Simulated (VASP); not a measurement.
# TiAu (Amm2) in VASP: single point with r2SCAN

Aim: the single point of TiAu with r2SCAN.

Program: VASP 6.6.1. These are calculated values, not measurements. Logs are shortened: lines on timing, memory, paths and dates and some standing lists are left out, and cuts for length are marked.

### 1 The cell of the first run

Symmetry: Amm2, No. 38, orthorhombic system. Conventional cell: a = 3.254 Å, b = 4.602 Å, c = 4.602 Å, α = 90.00°, β = 90.00°, γ = 90.00°. Ti (site symmetry mm2) has 8 Au at 2.59 to 3.05 Å and 6 Ti at 3.25 Å within 3.4 Å. Au (site symmetry mm2) has 8 Ti at 2.59 to 3.05 Å and 6 Au at 3.25 Å within 3.4 Å.

### 2 Single point, r2SCAN (atom 1 (Ti) moved by (-0.200, -0.200) A along x and y)

POSCAR reads:

```
TiAu
1.0
    3.2540000000      0.0000000000      0.0000000000
    0.0000000000      3.2540000000      0.0000000000
    0.0000000000      0.0000000000      3.2540000000
Ti Au
1 1
Direct
    0.4385371850      0.4385371850      0.5000000000
    0.0000000000      0.0000000000      0.0000000000
```

INCAR.step1 reads:

```
SYSTEM = TiAu
ALGO = Normal
EDIFF = 1E-5
ENCUT = 550
GGA = PE
GGA_COMPAT = .FALSE.
ISMEAR = 0
LASPH = .TRUE.
LCHARG = .FALSE.
LREAL = .FALSE.
LWAVE = .TRUE.
NBANDS = 18
NELM = 120
PREC = Accurate
SIGMA = 0.15
```

INCAR.step2 reads:

```
SYSTEM = TiAu
ALGO = Normal
EDIFF = 1E-6
ENCUT = 550
GGA_COMPAT = .FALSE.
ISIF = 2
ISMEAR = 0
ISTART = 1
LASPH = .TRUE.
LCHARG = .FALSE.
LMIXTAU = .TRUE.
LREAL = .FALSE.
LWAVE = .FALSE.
METAGGA = R2SCAN
NBANDS = 18
NELM = 120
PREC = Accurate
SIGMA = 0.15
```

KPOINTS reads:

```
k-points
0
G
  14 14 14
  0 0 0
```

Potentials or basis: VASP PAW PBE potentials, release 64 (Ti_sv, Au).

Launch:

```
$ cat potpaw_PBE.64/Ti_sv/POTCAR potpaw_PBE.64/Au/POTCAR > POTCAR
$ cp INCAR.step1 INCAR
$ mpirun -np 1 vasp_std > vasp.out
$ cp INCAR.step2 INCAR
$ mpirun -np 1 vasp_std > vasp.out
```

OUTCAR:

```text
SYSTEM = TiAu
   EDIFF = 1E-6
   ENCUT = 550
   ISIF = 2
   ISMEAR = 0
   ISTART = 1
   LASPH = .TRUE.
   LREAL = .FALSE.
   METAGGA = R2SCAN
   NELM = 120
   PREC = Accurate

 ion  position               nearest neighbor table
   1  0.439  0.439  0.500-   2 2.59   2 2.59   2 2.83   2 2.83   2 2.83   2 2.83   2 3.05   2 3.05

   2  0.000  0.000  0.000-   1 2.59   1 2.59   1 2.83   1 2.83   1 2.83   1 2.83   1 3.05   1 3.05

  LATTYP: Found a simple cubic cell.
 ALAT       =     3.2540000000

  Lattice vectors:

 A1 = (   3.2540000000,   0.0000000000,   0.0000000000)
 A2 = (   0.0000000000,   3.2540000000,   0.0000000000)
 A3 = (   0.0000000000,   0.0000000000,   3.2540000000)

Analysis of symmetry for initial positions (statically):
=====================================================================
 Subroutine PRICEL returns:
 Original cell was already a primitive cell.

 Routine SETGRP: Setting up the symmetry group for a
 simple cubic supercell.

 Subroutine GETGRP returns: Found  4 space group operations
 (whereof  4 operations were pure point group operations)
 out of a pool of 48 trial point group operations.

The static configuration has the point symmetry C_2v.

Analysis of symmetry for dynamics (positions and initial velocities):
=====================================================================
 Subroutine PRICEL returns:
 Original cell was already a primitive cell.

 Routine SETGRP: Setting up the symmetry group for a
 simple cubic supercell.

 Subroutine GETGRP returns: Found  4 space group operations
 (whereof  4 operations were pure point group operations)
 out of a pool of 48 trial point group operations.

The dynamic configuration has the point symmetry C_2v.

 Subroutine INISYM returns: Found  4 space group operations
 (whereof  4 operations are pure point group operations),
 and found     1 'primitive' translations

----------------------------------------------------------------------------------------

                                     Primitive cell

  volume of cell :      34.4550

  direct lattice vectors                    reciprocal lattice vectors
     3.254000000  0.000000000  0.000000000     0.307314075  0.000000000  0.000000000
     0.000000000  3.254000000  0.000000000     0.000000000  0.307314075  0.000000000
     0.000000000  0.000000000  3.254000000     0.000000000  0.000000000  0.307314075

  length of vectors
     3.254000000  3.254000000  3.254000000     0.307314075  0.307314075  0.307314075

  position of ions in fractional coordinates (direct lattice)
     0.438537185  0.438537185  0.500000000
     0.000000000  0.000000000  0.000000000

  ion indices of the primitive-cell ions
   primitive index   ion index
                 1           1
                 2           2

----------------------------------------------------------------------------------------

 KPOINTS: k-points

Automatic generation of k-mesh.
 Grid dimensions read from file:
 generate k-points for:   14   14   14

 Generating k-lattice:

  Cartesian coordinates                     Fractional coordinates (reciprocal lattice)
     0.021951005  0.000000000  0.000000000     0.071428571  0.000000000  0.000000000
     0.000000000  0.021951005  0.000000000     0.000000000  0.071428571  0.000000000
     0.000000000  0.000000000  0.021951005     0.000000000  0.000000000  0.071428571

  Length of vectors
     0.021951005  0.021951005  0.021951005

  Shift w.r.t. Gamma in fractional coordinates (k-lattice)
     0.000000000  0.000000000  0.000000000

 Subroutine IBZKPT returns following result:
 ===========================================

 Found    456 irreducible k-points:

 Following reciprocal coordinates:
            Coordinates               Weight
  0.000000  0.000000  0.000000      1.000000
  0.071429  0.000000  0.000000      4.000000
  0.000000  0.000000  0.071429      2.000000
  0.142857  0.000000  0.000000      4.000000
  0.000000  0.000000  0.142857      2.000000
  0.214286  0.000000  0.000000      4.000000
[... 16 lines left out ...]
  0.214286  0.071429  0.000000      4.000000
  0.000000  0.214286  0.071429      8.000000
 [... further k-points ...]
   k-points           NKPTS =    456   k-points in BZ     NKDIM =    456   number of bands    NBANDS=     18
   number of dos      NEDOS =    301   number of ions     NIONS =      2
   total plane-waves  NPLWV =  21952
   dimension x,y,z NGX =    28 NGY =   28 NGZ =   28
   dimension x,y,z NGXF=    56 NGYF=   56 NGZF=   56
   ions per type =               1   1
   NGX,Y,Z   is equivalent  to a cutoff of  14.31, 14.31, 14.31 a.u.
   NGXF,Y,Z  is equivalent  to a cutoff of  28.61, 28.61, 28.61 a.u.
 SYSTEM =  TiAu
   PREC   = accura    normal or accurate (medium, high low for compatibility)
   ISTART =      1    job   : 0-new  1-cont  2-samecut
   ICHARG =      0    charge: 1-file 2-atom 10-const
   ISPIN  =      1    spin polarized calculation?
   LNONCOLLINEAR =      F non collinear calculations
   LSORBIT =      F    spin-orbit coupling
   LASPH  =      T    aspherical Exc in radial PAW
   ENCUT  =  550.0 eV  40.42 Ry    6.36 a.u.   6.22  6.22  6.22*2*pi/ulx,y,z
   NELM   =    120;   NELMIN=  2; NELMDL=  0     # of ELM steps
   EDIFF  = 0.1E-05   stopping-criterion for ELM
   LREAL  =      F    real-space projection
   EDIFFG = 0.1E-04   stopping-criterion for IOM
   NSW    =      0    number of steps for IOM
   IBRION =     -1    ionic relax: 0-MD 1-quasi-New 2-CG
   NFREE  =      0    steps in history (QN), initial steepest desc. (CG)
   ISIF   =      2    stress and relaxation
   ISYM   =      2    0-nonsym 1-usesym 2-fastsym
   POTIM  = 0.5000    time-step for ionic-motion
   TEBEG  =    0.0;   TEEND  =   0.0 temperature during run
   PSTRESS=    0.0 pullay stress
   NELECT =      23.0000    total number of electrons
   NUPDOWN=      -1.0000    fix difference up-down
   EMIN   =  10.00;   EMAX   =-10.00  energy-range for DOS
   EFERMI =   0.00;   METHOD = LEGACY
   ISMEAR =     0;   SIGMA  =   0.15  broadening in eV -4-tet -1-fermi 0-gaus
   EFERMI_NEDOS =   21; number of points for ismear=-14 and -15
   IALGO  =     38    algorithm
   IMIX   =      4    mixing-type and parameters
     AMIX     =   0.40;   BMIX     =  1.00
     AMIX_MAG =   1.60;   BMIX_MAG =  1.00
  volume/ion in A,a.u.               =      17.23       116.26
  Fermi-wavevector in a.u.,A,eV,Ry     =   1.430759  2.703743 27.852106  2.047072
  Thomas-Fermi vector in A             =   2.550570
   LORBIT       =      0    0 simple, 1 ext, 2 COOP (PROOUT), +10 PAW based schemes
   METAGGA = R2SCAN    functional components
   LHFCALC =     F    Hartree Fock is set to
   AEXX    =    0.0000 exact exchange contribution
   IVDW    =     0    specifies the selected vdW correction
   LEPSILON=     F    determine dielectric tensor
   LRPA    =     F    only Hartree local field effects (RPA)
 non-spin polarized calculation
 Gauss-broadening in eV      SIGMA  =   0.15
  energy-cutoff  :      550.00
  volume of cell :       34.46
 maximum number of plane-waves:      1024
 NGX is ok and might be reduce to    28
   NGX = 13   NGY = 13   NGZ = 13

 number of electron      22.9999999 magnetization

 Free energy of the ion-electron system (eV)
  ---------------------------------------------------
  ext. energy  EPLUGINS =         0.00000000
  ---------------------------------------------------
  free energy    TOTEN  =       -64.09882139 eV

  energy without entropy =      -64.05769771  energy(sigma->0) =      -64.07825955

 E-fermi :   9.3260     XC(G=0): -13.0824

 val. band max:        9.3243959303   @ k =   0.1429   0.1429   0.2143
 cond. band min:       9.3268881220   @ k =   0.2143   0.1429   0.1429
 fundamental gap:      0.0024921917
 Fermi energy:         9.3259753750

 k-point     1 :       0.0000    0.0000    0.0000
  band No.  band energies     occupation
      1     -50.5662      2.00000
      2     -25.7424      2.00000
      3     -25.7137      2.00000
      4     -25.6604      2.00000
      5       0.1913      2.00000
      6       2.5818      2.00000
[... 10 lines left out ...]
     17      16.6128      0.00000
     18      16.7308      0.00000

 k-point     2 :       0.0714    0.0000    0.0000
  band No.  band energies     occupation
      1     -50.5656      2.00000
      2     -25.7421      2.00000
      3     -25.7171      2.00000
      4     -25.6633      2.00000
      5       0.2840      2.00000
      6       2.6111      2.00000
[... 10 lines left out ...]
     17      16.5998      0.00000
     18      16.8851      0.00000

 k-point     3 :       0.0000    0.0000    0.0714
  band No.  band energies     occupation
      1     -50.5656      2.00000
      2     -25.7491      2.00000
      3     -25.7133      2.00000
      4     -25.6599      2.00000
      5       0.2846      2.00000
      6       2.6372      2.00000
[... 10 lines left out ...]
     17      16.8562      0.00000
     18      16.9165      0.00000

 k-point     4 :       0.1429    0.0000    0.0000
  band No.  band energies     occupation
      1     -50.5641      2.00000
      2     -25.7411      2.00000
      3     -25.7288      2.00000
      4     -25.6690      2.00000
      5       0.5537      2.00000
      6       2.6849      2.00000
[... 10 lines left out ...]
     17      17.2826      0.00000
     18      17.4625      0.00000

 k-point     5 :       0.0000    0.0000    0.1429
  band No.  band energies     occupation
      1     -50.5641      2.00000
      2     -25.7677      2.00000
      3     -25.7123      2.00000
      4     -25.6587      2.00000
      5       0.5560      2.00000
      6       2.7640      2.00000
[... 10 lines left out ...]
     17      17.4428      0.00000
     18      17.5113      0.00000

 k-point     6 :       0.2143    0.0000    0.0000
  band No.  band energies     occupation
      1     -50.5618      2.00000
      2     -25.7500      2.00000
      3     -25.7396      2.00000
      4     -25.6728      2.00000
      5       0.9712      2.00000
      6       2.7868      2.00000
[... 10 lines left out ...]
     17      18.2589      0.00000
     18      18.3124      0.00000

 k-point     7 :       0.0000    0.0000    0.2143
  band No.  band energies     occupation
      1     -50.5618      2.00000
      2     -25.7946      2.00000
      3     -25.7109      2.00000
      4     -25.6568      2.00000
      5       0.9763      2.00000
      6       2.8509      2.00000
[... 10 lines left out ...]
     17      18.2368      0.00000
     18      18.4375      0.00000

 k-point     8 :       0.2857    0.0000    0.0000
  band No.  band energies     occupation
      1     -50.5593      2.00000
      2     -25.7765      2.00000
      3     -25.7380      2.00000
      4     -25.6741      2.00000
      5       1.4743      2.00000
      6       2.9034      2.00000
[... 10 lines left out ...]
     17      19.3280      0.00000
     18      19.4188      0.00000
[... 229 lines left out ...]
     17      16.9418      0.00000
     18      17.4755      0.00000

 k-point    20 :       0.0000    0.1429    0.0714
  band No.  band energies     occupation
      1     -50.5635      2.00000
      2     -25.7477      2.00000
      3     -25.7282      2.00000
      4     -25.6684      2.00000
      5       0.6434      2.00000
      6       2.7351      2.00000
[... 10 lines left out ...]
     17      16.7390      0.00000
     18      17.6387      0.00000

 k-point    21 :       0.0714    0.0000    0.1429
  band No.  band energies     occupation
      1     -50.5635      2.00000
      2     -25.7673      2.00000
      3     -25.7156      2.00000
      4     -25.6614      2.00000
      5       0.6451      2.00000
      6       2.8000      2.00000
[... 10 lines left out ...]
     17      16.9040      0.00000
     18      17.6505      0.00000

 k-point    22 :      -0.0714    0.1429    0.0000
  band No.  band energies     occupation
      1     -50.5635      2.00000
      2     -25.7406      2.00000
      3     -25.7292      2.00000
      4     -25.6744      2.00000
      5       0.6424      2.00000
      6       2.7189      2.00000
[... 10 lines left out ...]
     17      16.8461      0.00000
     18      17.4622      0.00000

 k-point    23 :       0.2143    0.0714    0.0000
  band No.  band energies     occupation
      1     -50.5613      2.00000
      2     -25.7515      2.00000
      3     -25.7392      2.00000
      4     -25.6771      2.00000
      5       1.0558      2.00000
      6       2.8258      2.00000
[... 10 lines left out ...]
     17      17.7549      0.00000
     18      18.4039      0.00000

 k-point    24 :       0.0000    0.2143    0.0714
  band No.  band energies     occupation
      1     -50.5613      2.00000
      2     -25.7500      2.00000
      3     -25.7454      2.00000
      4     -25.6723      2.00000
      5       1.0555      2.00000
      6       2.8320      2.00000
[... 10 lines left out ...]
     17      17.6464      0.00000
     18      18.4589      0.00000

 [... further k-points ...]

------------------------ aborting loop because EDIFF is reached ----------------------------------------

  FORCE on cell =-STRESS in cart. coord.  units (eV):
  Direction    XX          YY          ZZ          XY          YZ          ZX
  --------------------------------------------------------------------------------------
  -------------------------------------------------------------------------------------
  Total        0.3402258      0.3402258      0.6602091      0.4359873      0.0000000      0.0000000
  in kB       15.8206835     15.8206835     30.7000739     20.2736408      0.0000000      0.0000000
  external PRESSURE =      20.7804803 kB  Pullay stress =       0.0000000 kB

 VOLUME and BASIS-vectors are now :
 -----------------------------------------------------------------------------
  energy-cutoff  :      550.00
  volume of cell :       34.46
      direct lattice vectors                 reciprocal lattice vectors
     3.254000000  0.000000000  0.000000000     0.307314075  0.000000000  0.000000000
     0.000000000  3.254000000  0.000000000     0.000000000  0.307314075  0.000000000
     0.000000000  0.000000000  3.254000000     0.000000000  0.000000000  0.307314075

 POSITION                                       TOTAL-FORCE (eV/Angst)
 -----------------------------------------------------------------------------------
      1.42700      1.42700      1.62700         0.628710      0.628710      0.000000
      0.00000      0.00000      0.00000        -0.628710     -0.628710      0.000000
 -----------------------------------------------------------------------------------
    total drift:                               -0.000214     -0.000214     -0.000000

  FREE ENERGIE OF THE ION-ELECTRON SYSTEM (eV)
  ---------------------------------------------------
  free  energy   TOTEN  =       -64.0988213911 eV

  energy  without entropy=      -64.0576977054  energy(sigma->0) =      -64.07825955
```

Run time: 27 min. Hardware: 1 thread of Oxide Virtual Turin-like, shared host; peak memory 0.4 GiB.

What came out:

* Free energy: -64.0988 eV
* Pressure: 2.1 GPa
* Largest force: 0.889 eV/Å
* Band gap on the k mesh: zero (an odd number of electrons rules out a gap without spin polarisation)

Forces in eV/Å, atoms in the order of the input:
```
Ti   0.629  0.629  0.000
Au  -0.629 -0.629  0.000
```

Levels at points of the mesh, in eV from the Fermi level:
| k point | band 8 | band 9 | band 10 | band 11 | band 12 | band 13 | band 14 | band 15 | band 16 | band 17 |
| --- | --- | --- | --- | --- | --- | --- | --- | --- | --- | --- |
| (0.00, 0.00, 0.00) | -4.88 | -4.67 | -4.66 | 0.09 | 0.33 | 1.95 | 1.99 | 2.10 | 7.02 | 7.29 |
| (0.50, 0.00, 0.00) | -5.20 | -4.57 | -4.04 | -2.73 | -0.50 | 0.39 | 0.52 | 1.67 | 2.84 | 12.24 |
| (0.00, 0.00, 0.50) | -5.23 | -4.54 | -4.01 | -2.76 | -0.44 | 0.46 | 0.57 | 1.74 | 2.73 | 12.44 |
| (0.50, 0.50, 0.00) | -5.54 | -3.71 | -2.18 | -0.61 | -0.45 | 1.10 | 2.01 | 2.06 | 2.30 | 5.12 |
| (0.00, 0.50, 0.50) | -5.52 | -3.73 | -2.34 | -0.53 | -0.45 | 0.86 | 1.87 | 1.95 | 2.28 | 5.12 |
| (0.50, 0.50, 0.50) | -3.68 | -3.66 | -2.11 | -1.97 | -1.91 | 2.33 | 2.35 | 2.47 | 6.54 | 6.85 |

Caveat: the cell differs from its parent crystal (atom 1 (Ti) moved by (-0.200, -0.200) A along x and y); the PAW data sets were made with another functional, which shifts forces and pressure a little; spin-orbit coupling is left out, which moves the levels of the heavy elements.
